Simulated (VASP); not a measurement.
# HfBe2 (P6/mmm) in VASP: single point with PBEsol

Aim: the single point of HfBe2 with PBEsol.

Program: VASP 6.6.1. These are calculated values, not measurements. Logs are shortened: lines on timing, memory, paths and dates and some standing lists are left out, and cuts for length are marked.

## (1) Starting point

The structure is hexagonal, space group P6/mmm (No. 191). The conventional cell has a = 3.780 Å, b = 3.780 Å, c = 3.170 Å, α = 90.00°, β = 90.00°, γ = 120.00°. Around Hf (site symmetry 6/mmm) lie 12 Be at 2.70 Å. Around Be (site symmetry -6m2) lie 3 Be at 2.18 Å.

The cell comes from a database or a generator and needn't be the stable form of this composition.

## (2) Single point, PBEsol

Input file INCAR:

```
ALGO     = Normal         # electronic algorithm
EDIFF    = 1E-7           # SCF threshold, eV
ENCUT    = 520            # plane-wave cutoff, eV
GGA      = PS             # functional
ISIF     = 2              # what is computed and relaxed
ISMEAR   = -1             # smearing method
LASPH    = True           # aspherical terms in the spheres
LCHARG   = True           # write CHGCAR
LELF     = True           # ELF
LREAL    = False          # projectors in reciprocal space
LVHAR    = True         
LWAVE    = False          # write WAVECAR
NBANDS   = 14             # bands
NELM     = 60             # most SCF steps
PREC     = Accurate       # precision mode
SIGMA    = 0.1            # smearing width, eV
```

Input file KPOINTS:

```
k-points
0
Gamma
  7 7 7
```

Input file POSCAR:

```
HfBe2
1.0
    3.7795010000      0.0000000000      0.0000000000
   -1.8897505000      3.2731438796      0.0000000000
    0.0000000000      0.0000000000      3.1699580000
Hf Be
1 2
Direct
    0.0000000000      0.0000000000      0.0000000000
    0.3333333333      0.6666666667      0.5000000000
    0.6666666667      0.3333333333      0.5000000000
```

Potentials or basis: VASP PAW PBE potentials, release 64 (Hf_pv, Be).

Started as:

```
cat potpaw_PBE.64/Hf_pv/POTCAR potpaw_PBE.64/Be/POTCAR > POTCAR
mpirun -np 1 vasp_std > vasp.out
```

OUTCAR:

```text
EDIFF = 1E-7
   ENCUT = 520
   GGA = PS
   ISIF = 2
   ISMEAR = -1
   LASPH = True
   LREAL = False
   NELM = 60
   PREC = Accurate

 ion  position               nearest neighbor table
   1  0.000  0.000  0.000-   2 2.70   3 2.70   2 2.70   3 2.70   2 2.70   2 2.70   3 2.70   3 2.70
                             3 2.70   3 2.70   2 2.70   2 2.70
   2  0.333  0.667  0.500-   3 2.18   3 2.18   3 2.18   1 2.70   1 2.70   1 2.70   1 2.70   1 2.70
                             1 2.70
   3  0.667  0.333  0.500-   2 2.18   2 2.18   2 2.18   1 2.70   1 2.70   1 2.70   1 2.70   1 2.70
                             1 2.70

  LATTYP: Found a hexagonal cell.
 ALAT       =     3.7795010000
 C/A-ratio  =     0.8387239479

  Lattice vectors:

 A1 = (   3.7795010000,   0.0000000000,   0.0000000000)
 A2 = (  -1.8897505000,   3.2731438796,   0.0000000000)
 A3 = (   0.0000000000,   0.0000000000,   3.1699580000)

Analysis of symmetry for initial positions (statically):
=====================================================================
 Subroutine PRICEL returns:
 Original cell was already a primitive cell.

 Routine SETGRP: Setting up the symmetry group for a
 hexagonal supercell.

 Subroutine GETGRP returns: Found 24 space group operations
 (whereof 24 operations were pure point group operations)
 out of a pool of 24 trial point group operations.

The static configuration has the point symmetry D_6h.

Analysis of symmetry for dynamics (positions and initial velocities):
=====================================================================
 Subroutine PRICEL returns:
 Original cell was already a primitive cell.

 Routine SETGRP: Setting up the symmetry group for a
 hexagonal supercell.

 Subroutine GETGRP returns: Found 24 space group operations
 (whereof 24 operations were pure point group operations)
 out of a pool of 24 trial point group operations.

The dynamic configuration has the point symmetry D_6h.

 Subroutine INISYM returns: Found 24 space group operations
 (whereof 24 operations are pure point group operations),
 and found     1 'primitive' translations

----------------------------------------------------------------------------------------

                                     Primitive cell

  volume of cell :      39.2151

  direct lattice vectors                    reciprocal lattice vectors
     3.779501000  0.000000000  0.000000000     0.264585193  0.152758332  0.000000000
    -1.889750500  3.273143880  0.000000000     0.000000000  0.305516664  0.000000000
     0.000000000  0.000000000  3.169958000     0.000000000  0.000000000  0.315461593

  length of vectors
[... 93 lines left out ...]
   TEBEG  =    0.0;   TEEND  =   0.0 temperature during run
   PSTRESS=    0.0 pullay stress
   NELECT =      14.0000    total number of electrons
   NUPDOWN=      -1.0000    fix difference up-down
   EMIN   =  10.00;   EMAX   =-10.00  energy-range for DOS
   EFERMI =   0.00;   METHOD = LEGACY
   ISMEAR =    -1;   SIGMA  =   0.10  broadening in eV -4-tet -1-fermi 0-gaus
   EFERMI_NEDOS =   21; number of points for ismear=-14 and -15
   IALGO  =     38    algorithm
   IMIX   =      4    mixing-type and parameters
     AMIX     =   0.40;   BMIX     =  1.00
     AMIX_MAG =   1.60;   BMIX_MAG =  1.00
  volume/ion in A,a.u.               =      13.07        88.21
  Fermi-wavevector in a.u.,A,eV,Ry     =   1.161359  2.194650 18.350922  1.348755
  Thomas-Fermi vector in A             =   2.297932
   LORBIT       =      0    0 simple, 1 ext, 2 COOP (PROOUT), +10 PAW based schemes
   GGA     = PS    functional components
   LHFCALC =     F    Hartree Fock is set to
   AEXX    =    0.0000 exact exchange contribution
   IVDW    =     0    specifies the selected vdW correction
   LEPSILON=     F    determine dielectric tensor
   LRPA    =     F    only Hartree local field effects (RPA)
 non-spin polarized calculation
  energy-cutoff  :      520.00
  volume of cell :       39.22
 maximum number of plane-waves:      1065
   NGX = 15   NGY = 15   NGZ = 11

 number of electron      13.9999998 magnetization

 Free energy of the ion-electron system (eV)
  ---------------------------------------------------
  ext. energy  EPLUGINS =         0.00000000
  ---------------------------------------------------
  free energy    TOTEN  =       -19.00352714 eV

  energy without entropy =      -18.94672406  energy(sigma->0) =      -18.97512560

 E-fermi :   4.4095     XC(G=0): -10.9664

 val. band max:        4.3766047881   @ k =   0.1429   0.1429   0.0000
 cond. band min:       4.4607660382   @ k =   0.2857  -0.0000   0.4286
 fundamental gap:      0.0841612501
 Fermi energy:         4.4094868859

 k-point     1 :       0.0000    0.0000    0.0000
  band No.  band energies     occupation
      1     -25.4487      2.00000
      2     -25.4487      2.00000
      3     -25.1562      2.00000
      4      -3.6006      2.00000
      5       3.3999      1.99992
      6       3.3999      1.99992
      7       3.9926      1.96954
      8       8.2577      0.00000
      9       8.9921      0.00000
     10       8.9921      0.00000
     11      10.1224      0.00000
     12      10.1224      0.00000
     13      10.5561      0.00000
     14      12.8551      0.00000
[... 377 lines left out ...]
      1     -25.5105      2.00000
      2     -25.4817      2.00000
      3     -25.4125      2.00000
      4       0.3562      2.00000
      5       1.1816      2.00000
      6       2.2386      2.00000
      7       4.1438      1.86891
      8       4.3075      1.47000
      9       7.9406      0.00000
     10       9.1373      0.00000
     11      10.7079      0.00000
     12      11.7950      0.00000
     13      12.4129      0.00000
     14      13.8941      0.00000

 [... further k-points ...]
[... 5 lines left out ...]
  --------------------------------------------------------------------------------------
  -------------------------------------------------------------------------------------
  Total       -0.4273648     -0.4273648     -0.7678122      0.0000000      0.0000000      0.0000000
  in kB      -17.4604815    -17.4604815    -31.3698542      0.0000000      0.0000000      0.0000000
  external PRESSURE =     -22.0969390 kB  Pullay stress =       0.0000000 kB

 VOLUME and BASIS-vectors are now :
 -----------------------------------------------------------------------------
  energy-cutoff  :      520.00
  volume of cell :       39.22
      direct lattice vectors                 reciprocal lattice vectors
     3.779501000  0.000000000  0.000000000     0.264585193  0.152758332  0.000000000
    -1.889750500  3.273143880  0.000000000     0.000000000  0.305516664  0.000000000
     0.000000000  0.000000000  3.169958000     0.000000000  0.000000000  0.315461593

 POSITION                                       TOTAL-FORCE (eV/Angst)
 -----------------------------------------------------------------------------------
      0.00000      0.00000      0.00000        -0.000000      0.000000      0.000000
     -0.00000      2.18210      1.58498         0.000000      0.000000      0.000000
      1.88975      1.09105      1.58498        -0.000000      0.000000      0.000000
 -----------------------------------------------------------------------------------
    total drift:                               -0.000000      0.000000      0.000000

  FREE ENERGIE OF THE ION-ELECTRON SYSTEM (eV)
  ---------------------------------------------------
  free  energy   TOTEN  =       -19.0035271374 eV

  energy  without entropy=      -18.9467240601  energy(sigma->0) =      -18.97512560
```

OSZICAR:

```text
N       E                     dE             d eps       ncg     rms          rms(c)
DAV:   1     0.196508451564E+02    0.19651E+02   -0.67506E+03   896   0.889E+02
DAV:   2    -0.195931376756E+02   -0.39244E+02   -0.37067E+02  1178   0.189E+02
DAV:   3    -0.208679079940E+02   -0.12748E+01   -0.12637E+01  1202   0.247E+01
DAV:   4    -0.208791937963E+02   -0.11286E-01   -0.11282E-01  1048   0.292E+00
DAV:   5    -0.208793344476E+02   -0.14065E-03   -0.14064E-03  1240   0.276E-01    0.491E+01
DAV:   6    -0.191680792195E+02    0.17113E+01   -0.22496E+00  1088   0.888E+00    0.348E+01
DAV:   7    -0.190833066574E+02    0.84773E-01   -0.12076E+00  1100   0.672E+00    0.645E+00
DAV:   8    -0.190064785527E+02    0.76828E-01   -0.33213E-01  1004   0.345E+00    0.837E-01
DAV:   9    -0.190035823758E+02    0.28962E-02   -0.19852E-02  1124   0.106E+00    0.419E-01
DAV:  10    -0.190035284622E+02    0.53914E-04   -0.76928E-04  1112   0.180E-01    0.293E-01
DAV:  11    -0.190035272609E+02    0.12013E-05   -0.56660E-05  1188   0.477E-02    0.354E-02
DAV:  12    -0.190035268354E+02    0.42543E-06   -0.47426E-06  1066   0.144E-02    0.220E-02
DAV:  13    -0.190035271769E+02   -0.34148E-06   -0.26726E-07  1162   0.327E-03    0.342E-03
DAV:  14    -0.190035271374E+02    0.39479E-07   -0.30095E-08   628   0.111E-03
   1 F= -.19003527E+02 E0= -.18975126E+02  d E =-.568031E-01
```

Run time: 8.3 s. Hardware: 1 thread of Intel Xeon 6975P-C (Granite Rapids), shared host; peak memory 0.16 GiB.

Results:

```yaml
Free_energy: -19.0035 eV
Pressure: -2.2 GPa
Band_gap_on_the_k_mesh: none (metal or under the smearing width)
```

Levels at points of the mesh, in eV from the Fermi level:
```tsv
k point	band 5	band 6	band 7	band 8	band 9	band 10
(0.00, 0.00, 0.00)	-1.01	-1.01	-0.42	3.85	4.58	4.58
```

Caveat: the PAW data sets were made with another functional, which shifts forces and pressure a little.
